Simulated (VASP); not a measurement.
# Si30O (a cell with a defect) in VASP: single point with PBE

Aim: the single point of Si30O (a cell with a defect) with PBE.

Program: VASP 6.6.1. These are calculated values, not measurements. Logs are shortened: lines on timing, memory, paths and dates and some standing lists are left out, and cuts for length are marked.

## Step 1: The cell of the first run

The cell holds a defect, 31 atoms: a = 9.474 Å, b = 9.474 Å, c = 9.474 Å, α = 109.47°, β = 109.47°, γ = 109.47°.

## Step 2: Single point, PBE

INCAR reads:

```
PREC = Accurate ; ENCUT = 520
EDIFF = 1E-6 ; ISMEAR = -1
SIGMA = 0.01 ; LREAL = Auto
LASPH = T ; NELM = 120
ALGO = Normal ; ISIF = 2
LWAVE = F ; LCHARG = F
GGA = PE ; NBANDS = 84
NELECT = 125.0 ; GGA_COMPAT = F
```

KPOINTS reads:

```
Automatic mesh
0
Gamma
  1 1 1
  0.25 0.25 0.25
```

POSCAR reads:

```
Si30O
1.0
   -5.4700139511      5.4700139511      5.4700139511
    5.4700139511     -5.4700139511      5.4700139511
    5.4700139511      5.4700139511     -5.4700139511
Si O
30 1
Direct
   -0.0090476732     -0.0092975606      0.2425125736
    0.0037551844      0.2515746939      0.0083112793
   -0.0042760690      0.5008684835      0.7498151038
    0.0009231114      0.7476701593      0.5006159801
    0.2489331933      0.0011183449      0.0038925619
    0.2490799015      0.2488532094      0.7589340661
    0.2489741336      0.7431203470      0.2492291972
    0.5002844309     -0.0053464476      0.7520331958
    0.4937448694      0.2304391284      0.5005908173
    0.5246111208      0.5251749690      0.2906700050
    0.4961771236      0.7440308767     -0.0070847178
    0.7491754232      0.0044657924      0.5006165000
    0.7465694257      0.2517454623      0.2514826331
    0.7457448412      0.4979638410     -0.0026392852
    0.7345859941      0.7352068673      0.7106167153
   -0.0014125242     -0.0014278989      0.5006436588
   -0.0102030908      0.2426599639      0.2501660825
   -0.0031302738      0.4957315887      0.0006003125
    0.0000506933      0.7520165809      0.7502646538
    0.2447410870     -0.0038671666      0.2505818742
    0.2639624880      0.2646840177      0.0295517029
    0.2403624050      0.4931558266      0.7511578326
    0.2481547293      0.7533471425      0.5006381653
    0.4969382343     -0.0040663411      0.0007647745
    0.4948240222      0.2463483304      0.7506898126
    0.5015584045      0.7513137665      0.2509934553
    0.7510037326      0.0009066813      0.7501570963
    0.7455734699      0.2532521999      0.5006397847
    0.7504151767      0.5024060229      0.2509554895
    0.7351443862      0.7358619017     -0.0281774172
    0.5802903975      0.5820300083      0.5005875023
```

Potentials or basis: VASP PAW PBE potentials, release 64 (Si, O).

Started as:

```
$ cat potpaw_PBE.64/Si/POTCAR potpaw_PBE.64/O/POTCAR > POTCAR
$ mpirun -np 1 vasp_std > vasp.out
```

OUTCAR:

```text
PREC = Accurate
   ENCUT = 520
   EDIFF = 1E-6
   ISMEAR = -1
   LREAL = Auto
   LASPH = T
   NELM = 120
   ISIF = 2
   GGA = PE
   NELECT = 125.0

 ion  position               nearest neighbor table
   1  0.991  0.991  0.243-  20 2.36  17 2.37  16 2.40  30 2.47
   2  0.004  0.252  0.008-  18 2.36  21 2.36  17 2.37  27 2.41
   3  0.996  0.501  0.750-  22 2.34  28 2.36  19 2.36  18 2.39
   4  0.001  0.748  0.501-  23 2.32  29 2.35  19 2.35  16 2.38
   5  0.249  0.001  0.004-  20 2.37  19 2.37  24 2.38  21 2.38
   6  0.249  0.249  0.759-  25 2.36  22 2.37  16 2.40  21 2.47
   7  0.249  0.743  0.249-  23 2.35  26 2.36  18 2.36  20 2.41
   8  0.500  0.995  0.752-  23 2.35  27 2.36  24 2.36  25 2.41
   9  0.494  0.230  0.501-  20 2.32  25 2.32  28 2.32
  10  0.525  0.525  0.291-  31 1.71  29 2.36  26 2.36  21 2.47
  11  0.496  0.744  0.993-  24 2.36  30 2.36  22 2.37  26 2.41
  12  0.749  0.004  0.501-  28 2.37  27 2.37  26 2.37  16 2.38
  13  0.747  0.252  0.251-  17 2.34  28 2.36  29 2.36  24 2.39
  14  0.746  0.498  0.997-  25 2.37  29 2.37  30 2.38  18 2.38
  15  0.735  0.735  0.711-  31 1.71  19 2.36  27 2.36  30 2.47
  16  0.999  0.999  0.501-  12 2.38   4 2.38   1 2.40   6 2.40
  17  0.990  0.243  0.250-  13 2.34   2 2.37   1 2.37
  18  0.997  0.496  0.001-   2 2.36   7 2.36  14 2.38   3 2.39
  19  0.000  0.752  0.750-   4 2.35  15 2.36   3 2.36   5 2.37
  20  0.245  0.996  0.251-   9 2.32   1 2.36   5 2.37   7 2.41
  21  0.264  0.265  0.030-   2 2.36   5 2.38  10 2.47   6 2.47
  22  0.240  0.493  0.751-   3 2.34  11 2.37   6 2.37
  23  0.248  0.753  0.501-   4 2.32   8 2.35   7 2.35
  24  0.497  0.996  0.001-  11 2.36   8 2.36   5 2.38  13 2.39
  25  0.495  0.246  0.751-   9 2.32   6 2.36  14 2.37   8 2.41
  26  0.502  0.751  0.251-  10 2.36   7 2.36  12 2.37  11 2.41
  27  0.751  0.001  0.750-  15 2.36   8 2.36  12 2.37   2 2.41
  28  0.746  0.253  0.501-   9 2.32   3 2.36  13 2.36  12 2.37
  29  0.750  0.502  0.251-   4 2.35  10 2.36  13 2.36  14 2.37
  30  0.735  0.736  0.972-  11 2.36  14 2.38  15 2.47   1 2.47
  31  0.580  0.582  0.501-  10 1.71  15 1.71

  LATTYP: Found a body centered cubic cell.
 ALAT       =    10.9400279022

  Lattice vectors:

 A1 = (  -5.4700139511,   5.4700139511,   5.4700139511)
 A2 = (   5.4700139511,  -5.4700139511,   5.4700139511)
 A3 = (   5.4700139511,   5.4700139511,  -5.4700139511)

Analysis of symmetry for initial positions (statically):
=====================================================================
 Subroutine PRICEL returns:
 Original cell was already a primitive cell.

 Routine SETGRP: Setting up the symmetry group for a
 body centered cubic supercell.

 Subroutine GETGRP returns: Found  1 space group operations
 (whereof  1 operations were pure point group operations)
 out of a pool of 48 trial point group operations.

The static configuration has the point symmetry C_1 .

Analysis of symmetry for dynamics (positions and initial velocities):
=====================================================================
 Subroutine PRICEL returns:
 Original cell was already a primitive cell.

 Routine SETGRP: Setting up the symmetry group for a
 body centered cubic supercell.

 Subroutine GETGRP returns: Found  1 space group operations
 (whereof  1 operations were pure point group operations)
 out of a pool of 48 trial point group operations.

The dynamic configuration has the point symmetry C_1 .

 Subroutine INISYM returns: Found  1 space group operations
 (whereof  1 operations are pure point group operations),
 and found     1 'primitive' translations

----------------------------------------------------------------------------------------

                                     Primitive cell

  volume of cell :     654.6743

  direct lattice vectors                    reciprocal lattice vectors
    -5.470013951  5.470013951  5.470013951     0.000000000  0.091407445  0.091407445
     5.470013951 -5.470013951  5.470013951     0.091407445  0.000000000  0.091407445
     5.470013951  5.470013951 -5.470013951     0.091407445  0.091407445  0.000000000

  length of vectors
     9.474342081  9.474342081  9.474342081     0.129269649  0.129269649  0.129269649

  position of ions in fractional coordinates (direct lattice)
     0.990952327  0.990702439  0.242512574
     0.003755184  0.251574694  0.008311279
     0.995723931  0.500868483  0.749815104
     0.000923111  0.747670159  0.500615980
     0.248933193  0.001118345  0.003892562
     0.249079901  0.248853209  0.758934066
[... 23 lines left out ...]
     0.735144386  0.735861902  0.971822583
     0.580290398  0.582030008  0.500587502

  ion indices of the primitive-cell ions
   primitive index   ion index
                 1           1
                 2           2
                 3           3
                 4           4
                 5           5
                 6           6
[... 23 lines left out ...]
                30          30
                31          31

----------------------------------------------------------------------------------------

 KPOINTS: Automatic mesh

Automatic generation of k-mesh.
 Grid dimensions read from file:
 generate k-points for:    1    1    1

 Generating k-lattice:

  Cartesian coordinates                     Fractional coordinates (reciprocal lattice)
     0.000000000  0.091407445  0.091407445     1.000000000  0.000000000  0.000000000
     0.091407445  0.000000000  0.091407445     0.000000000  1.000000000  0.000000000
     0.091407445  0.091407445  0.000000000     0.000000000  0.000000000  1.000000000

  Length of vectors
     0.129269649  0.129269649  0.129269649

  Shift w.r.t. Gamma in fractional coordinates (k-lattice)
     0.250000000  0.250000000  0.250000000

 Subroutine IBZKPT returns following result:
 ===========================================

 Found      1 irreducible k-points:

 Following reciprocal coordinates:
            Coordinates               Weight
  0.250000  0.250000  0.250000      2.000000
   k-points           NKPTS =      1   k-points in BZ     NKDIM =      1   number of bands    NBANDS=     84
   number of dos      NEDOS =    301   number of ions     NIONS =     31
   total plane-waves  NPLWV = 343000
   dimension x,y,z NGX =    70 NGY =   70 NGZ =   70
   dimension x,y,z NGXF=   140 NGYF=  140 NGZF=  140
   ions per type =              30   1
   NGX,Y,Z   is equivalent  to a cutoff of  12.28, 12.28, 12.28 a.u.
   NGXF,Y,Z  is equivalent  to a cutoff of  24.57, 24.57, 24.57 a.u.
 SYSTEM =  unknown system
   PREC   = accura    normal or accurate (medium, high low for compatibility)
   ISTART =      0    job   : 0-new  1-cont  2-samecut
   ICHARG =      2    charge: 1-file 2-atom 10-const
   ISPIN  =      1    spin polarized calculation?
   LNONCOLLINEAR =      F non collinear calculations
   LSORBIT =      F    spin-orbit coupling
   LASPH  =      T    aspherical Exc in radial PAW
   ENCUT  =  520.0 eV  38.22 Ry    6.18 a.u.  17.62 17.62 17.62*2*pi/ulx,y,z
   NELM   =    120;   NELMIN=  2; NELMDL= -5     # of ELM steps
   EDIFF  = 0.1E-05   stopping-criterion for ELM
   LREAL  =      T    real-space projection
   EDIFFG = 0.1E-04   stopping-criterion for IOM
   NSW    =      0    number of steps for IOM
   IBRION =     -1    ionic relax: 0-MD 1-quasi-New 2-CG
   NFREE  =      0    steps in history (QN), initial steepest desc. (CG)
   ISIF   =      2    stress and relaxation
   ISYM   =      2    0-nonsym 1-usesym 2-fastsym
   POTIM  = 0.5000    time-step for ionic-motion
   TEBEG  =    0.0;   TEEND  =   0.0 temperature during run
   PSTRESS=    0.0 pullay stress
   NELECT =     125.0000    total number of electrons
   NUPDOWN=      -1.0000    fix difference up-down
   EMIN   =  10.00;   EMAX   =-10.00  energy-range for DOS
   EFERMI =   0.00;   METHOD = LEGACY
   ISMEAR =    -1;   SIGMA  =   0.01  broadening in eV -4-tet -1-fermi 0-gaus
   EFERMI_NEDOS =   21; number of points for ismear=-14 and -15
   IALGO  =     38    algorithm
   IMIX   =      4    mixing-type and parameters
     AMIX     =   0.40;   BMIX     =  1.00
     AMIX_MAG =   1.60;   BMIX_MAG =  1.00
  volume/ion in A,a.u.               =      21.12       142.51
  Fermi-wavevector in a.u.,A,eV,Ry     =   0.942692  1.781429 12.091060  0.888668
  Thomas-Fermi vector in A             =   2.070326
   LORBIT       =      0    0 simple, 1 ext, 2 COOP (PROOUT), +10 PAW based schemes
   GGA     = PE    functional components
   LHFCALC =     F    Hartree Fock is set to
   AEXX    =    0.0000 exact exchange contribution
   IVDW    =     0    specifies the selected vdW correction
   LEPSILON=     F    determine dielectric tensor
   LRPA    =     F    only Hartree local field effects (RPA)
 non-spin polarized calculation
  energy-cutoff  :      520.00
  volume of cell :      654.67
 maximum number of plane-waves:     17604
 NGX is ok and might be reduce to    70
   NGX = 35   NGY = 35   NGZ = 35

 number of electron     125.0000001 magnetization

 Free energy of the ion-electron system (eV)
  ---------------------------------------------------
  ext. energy  EPLUGINS =         0.00000000
  ---------------------------------------------------
  free energy    TOTEN  =      -169.81418607 eV

  energy without entropy =     -169.80032313  energy(sigma->0) =     -169.80725460

 E-fermi :   5.1807     XC(G=0):  -9.0689

 val. band max:        5.1806995672   @ k =   0.2500   0.2500   0.2500
 cond. band min:       5.5762902348   @ k =   0.2500   0.2500   0.2500
 fundamental gap:      0.3955906676
 Fermi energy:         5.1806995672

 k-point     1 :       0.2500    0.2500    0.2500
  band No.  band energies     occupation
      1     -14.9411      2.00000
      2      -5.9129      2.00000
      3      -5.8827      2.00000
      4      -5.7752      2.00000
      5      -5.3650      2.00000
      6      -4.8122      2.00000
[... 66 lines left out ...]
     73       6.8950      0.00000
     74       6.9838      0.00000
 [bands above 74 left out]

------------------------ aborting loop because EDIFF is reached ----------------------------------------

  FORCE on cell =-STRESS in cart. coord.  units (eV):
  Direction    XX          YY          ZZ          XY          YZ          ZX
  --------------------------------------------------------------------------------------
  -------------------------------------------------------------------------------------
  Total      -16.5754145    -16.5857741     -8.6646865     -8.6085276      2.1763267     -2.1757690
  in kB      -40.5648324    -40.5901854    -21.2049934    -21.0675564      5.3261007     -5.3247359
  external PRESSURE =     -34.1200038 kB  Pullay stress =       0.0000000 kB

 VOLUME and BASIS-vectors are now :
 -----------------------------------------------------------------------------
  energy-cutoff  :      520.00
  volume of cell :      654.67
      direct lattice vectors                 reciprocal lattice vectors
    -5.470013951  5.470013951  5.470013951     0.000000000  0.091407445  0.091407445
     5.470013951 -5.470013951  5.470013951     0.091407445  0.000000000  0.091407445
     5.470013951  5.470013951 -5.470013951     0.091407445  0.091407445  0.000000000

 POSITION                                       TOTAL-FORCE (eV/Angst)
 -----------------------------------------------------------------------------------
      1.32518      1.32791      9.51313        -0.002434     -0.004027     -0.001776
      1.40104     -1.31011      1.35120         0.002929      0.004193     -0.000493
      1.39463      6.80837      4.08488         0.003390     -0.000717     -0.001728
      6.82309     -1.34634      1.35644        -0.004638      0.005172      0.013618
     -1.33426      1.37684      1.34649         0.005894      0.002090      0.007836
      4.15014      4.15262     -1.42768        -0.003292     -0.001156      0.002199
[... 23 lines left out ...]
      5.31981      5.31196      2.73054         0.002122      0.004191     -0.015192
      2.74774      2.72870      3.61969         0.011338      0.008209     -0.025540
 -----------------------------------------------------------------------------------
    total drift:                                0.005484      0.007150      0.009285

  FREE ENERGIE OF THE ION-ELECTRON SYSTEM (eV)
  ---------------------------------------------------
  free  energy   TOTEN  =      -169.8141860714 eV

  energy  without entropy=     -169.8003231278  energy(sigma->0) =     -169.80725460
```

Run time: 3.1 min. Hardware: 1 thread of Intel Xeon 8481C, shared host; peak memory 0.66 GiB.

Results:

```yaml
Free_energy: -169.8142 eV
Largest_force: 0.044 eV/Å
```

Forces in eV/Å, atoms in the order of the input:
```
Si  -0.002 -0.004 -0.002
Si   0.003  0.004  0.000
Si   0.003 -0.001 -0.002
Si  -0.005  0.005  0.014
Si   0.006  0.002  0.008
Si  -0.003 -0.001  0.002
Si  -0.005  0.005 -0.004
Si  -0.005  0.008 -0.005
Si  -0.014  0.014 -0.001
Si  -0.027 -0.031  0.015
Si  -0.001 -0.002 -0.005
Si  -0.004  0.004 -0.013
Si   0.006 -0.002 -0.002
Si  -0.003  0.001  0.004
Si   0.021  0.019  0.009
Si   0.003  0.002 -0.003
Si  -0.009  0.012  0.010
Si   0.002 -0.003  0.002
Si  -0.010 -0.004 -0.003
Si   0.005 -0.008  0.002
Si  -0.006 -0.002 -0.023
Si  -0.007  0.004  0.004
Si   0.014 -0.013  0.000
Si  -0.005 -0.004  0.000
Si   0.010 -0.006  0.000
Si   0.005 -0.005  0.013
Si   0.005 -0.003  0.015
Si   0.008 -0.010  0.009
Si   0.002  0.008 -0.004
Si   0.002  0.004 -0.015
O    0.011  0.008 -0.026
```

Levels at points of the mesh, in eV from the Fermi level:
```csv
k point,band 60,band 61,band 62,band 63,band 64,band 65,band 66,band 67
"(0.25, 0.25, 0.25)",-0.84,-0.75,-0.72,0.00,0.40,0.42,1.17,1.46
```

Caveat: the k points lie up to 0.81 Å⁻¹ apart, too coarse for converged energies and pressures of a metal; the cell carries a net charge on a neutralising background, which shifts energy and pressure; the cell is charged against a uniform background, so pressure and absolute levels hang on convention; an odd number of electrons without spin polarisation forces a metal; a magnetic or distorted state may lie lower.
